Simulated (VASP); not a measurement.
# Y3GaC (Pm-3m) in VASP: single point with PBEsol

Aim: the single point of Y3GaC with PBEsol.

Program: VASP 6.6.1. These are calculated values, not measurements. Logs are shortened: lines on timing, memory, paths and dates and some standing lists are left out, and cuts for length are marked.

## 1. Starting point

Symmetry: Pm-3m, No. 221, cubic system. Conventional cell: a = 4.854 Å, b = 4.854 Å, c = 4.854 Å, α = 90.00°, β = 90.00°, γ = 90.00°. Y (site symmetry 4/mmm) has 2 C at 2.43 Å as nearest neighbours. Around Ga (site symmetry m-3m) lie 12 Y at 3.43 Å. C (site symmetry m-3m) has 6 Y at 2.43 Å as nearest neighbours.

The cell comes from a database or a generator and needn't be the stable form of this composition.

## 2. Single point, PBEsol

The input, INCAR:

```
PREC = Accurate
ENCUT = 520
EDIFF = 1E-6
ISMEAR = -1
SIGMA = 0.05
LREAL = False
LASPH = True
NELM = 100
ALGO = Normal
ISIF = 2
LWAVE = False
LCHARG = False
GGA = PS
NBANDS = 33
```

The input, KPOINTS:

```
regular mesh
0
Gamma
  5 5 5
```

The input, POSCAR:

```
Y3GaC
1.0
    4.8542862700      0.0000000000      0.0000000000
    0.0000000000      4.8542862700      0.0000000000
    0.0000000000      0.0000000000      4.8542862700
Y Ga C
3 1 1
Direct
    0.5000000000      0.0000000000      0.5000000000
    0.5000000000      0.5000000000      0.0000000000
    0.0000000000      0.5000000000      0.5000000000
    0.0000000000      0.0000000000      0.0000000000
    0.5000000000      0.5000000000      0.5000000000
```

Potentials or basis: VASP PAW PBE potentials, release 64 (Y_sv, Ga_d, C).

On the command line:

```sh
cat potpaw_PBE.64/Y_sv/POTCAR potpaw_PBE.64/Ga_d/POTCAR potpaw_PBE.64/C/POTCAR > POTCAR
mpirun -np 1 vasp_std > vasp.out
```

OUTCAR:

```text
PREC = Accurate
   ENCUT = 520
   EDIFF = 1E-6
   ISMEAR = -1
   LREAL = False
   LASPH = True
   NELM = 100
   ISIF = 2
   GGA = PS

 ion  position               nearest neighbor table
   1  0.500  0.000  0.500-   5 2.43   5 2.43   4 3.43   2 3.43   2 3.43   4 3.43   2 3.43   3 3.43
                             3 3.43   2 3.43   3 3.43   4 3.43   4 3.43   3 3.43
   2  0.500  0.500  0.000-   5 2.43   5 2.43   4 3.43   1 3.43   1 3.43   3 3.43   3 3.43   1 3.43
                             4 3.43   1 3.43   3 3.43   4 3.43   3 3.43   4 3.43
   3  0.000  0.500  0.500-   5 2.43   5 2.43   4 3.43   1 3.43   2 3.43   4 3.43   1 3.43   4 3.43
                             4 3.43   1 3.43   2 3.43   2 3.43   2 3.43   1 3.43
   4  0.000  0.000  0.000-   1 3.43   2 3.43   3 3.43   1 3.43   3 3.43   2 3.43   3 3.43   3 3.43
                             1 3.43   2 3.43   1 3.43   2 3.43
   5  0.500  0.500  0.500-   1 2.43   2 2.43   3 2.43   2 2.43   1 2.43   3 2.43

  LATTYP: Found a simple cubic cell.
 ALAT       =     4.8542862700

  Lattice vectors:

 A1 = (   4.8542862700,   0.0000000000,   0.0000000000)
 A2 = (   0.0000000000,   4.8542862700,   0.0000000000)
 A3 = (   0.0000000000,   0.0000000000,   4.8542862700)

Analysis of symmetry for initial positions (statically):
=====================================================================
 Subroutine PRICEL returns:
 Original cell was already a primitive cell.

 Routine SETGRP: Setting up the symmetry group for a
 simple cubic supercell.

 Subroutine GETGRP returns: Found 48 space group operations
 (whereof 48 operations were pure point group operations)
 out of a pool of 48 trial point group operations.

The static configuration has the point symmetry O_h .

Analysis of symmetry for dynamics (positions and initial velocities):
=====================================================================
 Subroutine PRICEL returns:
 Original cell was already a primitive cell.

 Routine SETGRP: Setting up the symmetry group for a
 simple cubic supercell.

 Subroutine GETGRP returns: Found 48 space group operations
 (whereof 48 operations were pure point group operations)
 out of a pool of 48 trial point group operations.

The dynamic configuration has the point symmetry O_h .

 Subroutine INISYM returns: Found 48 space group operations
 (whereof 48 operations are pure point group operations),
 and found     1 'primitive' translations

----------------------------------------------------------------------------------------

                                     Primitive cell

  volume of cell :     114.3869

  direct lattice vectors                    reciprocal lattice vectors
     4.854286270  0.000000000  0.000000000     0.206003508  0.000000000  0.000000000
     0.000000000  4.854286270  0.000000000     0.000000000  0.206003508  0.000000000
     0.000000000  0.000000000  4.854286270     0.000000000  0.000000000  0.206003508

  length of vectors
     4.854286270  4.854286270  4.854286270     0.206003508  0.206003508  0.206003508

  position of ions in fractional coordinates (direct lattice)
     0.500000000  0.000000000  0.500000000
     0.500000000  0.500000000  0.000000000
     0.000000000  0.500000000  0.500000000
     0.000000000  0.000000000  0.000000000
     0.500000000  0.500000000  0.500000000

  ion indices of the primitive-cell ions
   primitive index   ion index
                 1           1
                 2           2
                 3           3
                 4           4
                 5           5

----------------------------------------------------------------------------------------

 KPOINTS: regular mesh

Automatic generation of k-mesh.
 Grid dimensions read from file:
 generate k-points for:    5    5    5

 Generating k-lattice:

  Cartesian coordinates                     Fractional coordinates (reciprocal lattice)
     0.041200702  0.000000000  0.000000000     0.200000000  0.000000000  0.000000000
     0.000000000  0.041200702  0.000000000     0.000000000  0.200000000  0.000000000
     0.000000000  0.000000000  0.041200702     0.000000000  0.000000000  0.200000000

  Length of vectors
     0.041200702  0.041200702  0.041200702

  Shift w.r.t. Gamma in fractional coordinates (k-lattice)
     0.000000000  0.000000000  0.000000000

 Subroutine IBZKPT returns following result:
 ===========================================

 Found     10 irreducible k-points:

 Following reciprocal coordinates:
            Coordinates               Weight
  0.000000  0.000000  0.000000      1.000000
  0.200000  0.000000  0.000000      6.000000
  0.400000  0.000000  0.000000      6.000000
  0.200000  0.200000  0.000000     12.000000
  0.400000  0.200000  0.000000     24.000000
  0.400000  0.400000  0.000000     12.000000
  0.200000  0.200000  0.200000      8.000000
  0.400000  0.200000  0.200000     24.000000
  0.400000  0.400000  0.200000     24.000000
  0.400000  0.400000  0.400000      8.000000
   k-points           NKPTS =     10   k-points in BZ     NKDIM =     10   number of bands    NBANDS=     33
   number of dos      NEDOS =    301   number of ions     NIONS =      5
   total plane-waves  NPLWV =  46656
   dimension x,y,z NGX =    36 NGY =   36 NGZ =   36
   dimension x,y,z NGXF=    72 NGYF=   72 NGZF=   72
   ions per type =               3   1   1
   NGX,Y,Z   is equivalent  to a cutoff of  12.33, 12.33, 12.33 a.u.
   NGXF,Y,Z  is equivalent  to a cutoff of  24.66, 24.66, 24.66 a.u.
 SYSTEM =  unknown system
   PREC   = accura    normal or accurate (medium, high low for compatibility)
   ISTART =      0    job   : 0-new  1-cont  2-samecut
   ICHARG =      2    charge: 1-file 2-atom 10-const
   ISPIN  =      1    spin polarized calculation?
   LNONCOLLINEAR =      F non collinear calculations
   LSORBIT =      F    spin-orbit coupling
   LASPH  =      T    aspherical Exc in radial PAW
   ENCUT  =  520.0 eV  38.22 Ry    6.18 a.u.   9.03  9.03  9.03*2*pi/ulx,y,z
   NELM   =    100;   NELMIN=  2; NELMDL= -5     # of ELM steps
   EDIFF  = 0.1E-05   stopping-criterion for ELM
   LREAL  =      F    real-space projection
   EDIFFG = 0.1E-04   stopping-criterion for IOM
   NSW    =      0    number of steps for IOM
   IBRION =     -1    ionic relax: 0-MD 1-quasi-New 2-CG
   NFREE  =      0    steps in history (QN), initial steepest desc. (CG)
   ISIF   =      2    stress and relaxation
   ISYM   =      2    0-nonsym 1-usesym 2-fastsym
   POTIM  = 0.5000    time-step for ionic-motion
   TEBEG  =    0.0;   TEEND  =   0.0 temperature during run
   PSTRESS=    0.0 pullay stress
   NELECT =      50.0000    total number of electrons
   NUPDOWN=      -1.0000    fix difference up-down
   EMIN   =  10.00;   EMAX   =-10.00  energy-range for DOS
   EFERMI =   0.00;   METHOD = LEGACY
   ISMEAR =    -1;   SIGMA  =   0.05  broadening in eV -4-tet -1-fermi 0-gaus
   EFERMI_NEDOS =   21; number of points for ismear=-14 and -15
   IALGO  =     38    algorithm
   IMIX   =      4    mixing-type and parameters
     AMIX     =   0.40;   BMIX     =  1.00
     AMIX_MAG =   1.60;   BMIX_MAG =  1.00
  volume/ion in A,a.u.               =      22.88       154.38
  Fermi-wavevector in a.u.,A,eV,Ry     =   1.242432  2.347857 21.002475  1.543638
  Thomas-Fermi vector in A             =   2.376787
   LORBIT       =      0    0 simple, 1 ext, 2 COOP (PROOUT), +10 PAW based schemes
   GGA     = PS    functional components
   LHFCALC =     F    Hartree Fock is set to
   AEXX    =    0.0000 exact exchange contribution
   IVDW    =     0    specifies the selected vdW correction
   LEPSILON=     F    determine dielectric tensor
   LRPA    =     F    only Hartree local field effects (RPA)
 non-spin polarized calculation
  energy-cutoff  :      520.00
  volume of cell :      114.39
 maximum number of plane-waves:      3100
   NGX = 19   NGY = 19   NGZ = 19

 number of electron      50.0000016 magnetization

 Free energy of the ion-electron system (eV)
  ---------------------------------------------------
  ext. energy  EPLUGINS =         0.00000000
  ---------------------------------------------------
  free energy    TOTEN  =       -36.01351943 eV

  energy without entropy =      -35.99826558  energy(sigma->0) =      -36.00589250

 E-fermi :   3.3443     XC(G=0): -10.2538

 val. band max:        3.3225937546   @ k =   0.2000   0.0000   0.0000
 cond. band min:       3.3452680246   @ k =   0.0000   0.0000   0.0000
 fundamental gap:      0.0226742700
 Fermi energy:         3.3442797878

 k-point     1 :       0.0000    0.0000    0.0000
  band No.  band energies     occupation
      1     -38.6168      2.00000
      2     -38.4980      2.00000
      3     -38.4980      2.00000
      4     -18.9337      2.00000
      5     -18.9337      2.00000
      6     -18.9337      2.00000
[... 25 lines left out ...]
     32       6.9211      0.00000
     33       6.9211      0.00000

 k-point     2 :       0.2000    0.0000    0.0000
  band No.  band energies     occupation
      1     -38.6068      2.00000
      2     -38.5079      2.00000
      3     -38.4979      2.00000
      4     -18.9020      2.00000
      5     -18.9020      2.00000
      6     -18.8891      2.00000
[... 25 lines left out ...]
     32       7.2113      0.00000
     33       7.4732      0.00000

 k-point     3 :       0.4000    0.0000    0.0000
  band No.  band energies     occupation
      1     -38.5837      2.00000
      2     -38.5310      2.00000
      3     -38.4977      2.00000
      4     -18.8347      2.00000
      5     -18.8347      2.00000
      6     -18.7679      2.00000
[... 25 lines left out ...]
     32       6.6650      0.00000
     33       7.2750      0.00000

 k-point     4 :       0.2000    0.2000    0.0000
  band No.  band energies     occupation
      1     -38.5976      2.00000
      2     -38.5116      2.00000
      3     -38.5032      2.00000
      4     -18.9319      2.00000
      5     -18.8693      2.00000
      6     -18.8047      2.00000
[... 169 lines left out ...]
     32       6.9446      0.00000
     33       7.1651      0.00000

 k-point     9 :       0.4000    0.4000    0.2000
  band No.  band energies     occupation
      1     -38.5532      2.00000
      2     -38.5333      2.00000
      3     -38.5248      2.00000
      4     -19.0506      2.00000
      5     -18.8804      2.00000
      6     -18.7937      2.00000
[... 25 lines left out ...]
     32       7.2249      0.00000
     33       7.2722      0.00000

 k-point    10 :       0.4000    0.4000    0.4000
  band No.  band energies     occupation
      1     -38.5445      2.00000
      2     -38.5331      2.00000
      3     -38.5331      2.00000
      4     -19.1790      2.00000
      5     -18.8828      2.00000
      6     -18.8772      2.00000
[... 25 lines left out ...]
     32       7.1822      0.00000
     33       7.5564      0.00000

------------------------ aborting loop because EDIFF is reached ----------------------------------------

  FORCE on cell =-STRESS in cart. coord.  units (eV):
  Direction    XX          YY          ZZ          XY          YZ          ZX
  --------------------------------------------------------------------------------------
  -------------------------------------------------------------------------------------
  Total       -1.6844680     -1.6844680     -1.6844680     -0.0000000     -0.0000000     -0.0000000
  in kB      -23.5937623    -23.5937623    -23.5937623     -0.0000000     -0.0000000     -0.0000000
  external PRESSURE =     -23.5937623 kB  Pullay stress =       0.0000000 kB

 VOLUME and BASIS-vectors are now :
 -----------------------------------------------------------------------------
  energy-cutoff  :      520.00
  volume of cell :      114.39
      direct lattice vectors                 reciprocal lattice vectors
     4.854286270  0.000000000  0.000000000     0.206003508  0.000000000  0.000000000
     0.000000000  4.854286270  0.000000000     0.000000000  0.206003508  0.000000000
     0.000000000  0.000000000  4.854286270     0.000000000  0.000000000  0.206003508

 POSITION                                       TOTAL-FORCE (eV/Angst)
 -----------------------------------------------------------------------------------
      2.42714      0.00000      2.42714         0.000000      0.000000      0.000000
      2.42714      2.42714      0.00000         0.000000      0.000000      0.000000
      0.00000      2.42714      2.42714         0.000000      0.000000      0.000000
      0.00000      0.00000      0.00000         0.000000      0.000000      0.000000
      2.42714      2.42714      2.42714         0.000000      0.000000      0.000000
 -----------------------------------------------------------------------------------
    total drift:                                0.000000      0.000000      0.000000

  FREE ENERGIE OF THE ION-ELECTRON SYSTEM (eV)
  ---------------------------------------------------
  free  energy   TOTEN  =       -36.0135194327 eV

  energy  without entropy=      -35.9982655771  energy(sigma->0) =      -36.00589250
```

Wall time 21 s (1 thread of Intel Xeon 6975P-C (Granite Rapids), shared host); peak memory 0.23 GiB.

Results:

```
Free energy            : -36.0135 eV
Pressure               : -2.4 GPa
Band gap on the k mesh : none (metal or under the smearing width)
```

Caveat: the PAW data sets were made with another functional, which shifts forces and pressure a little.
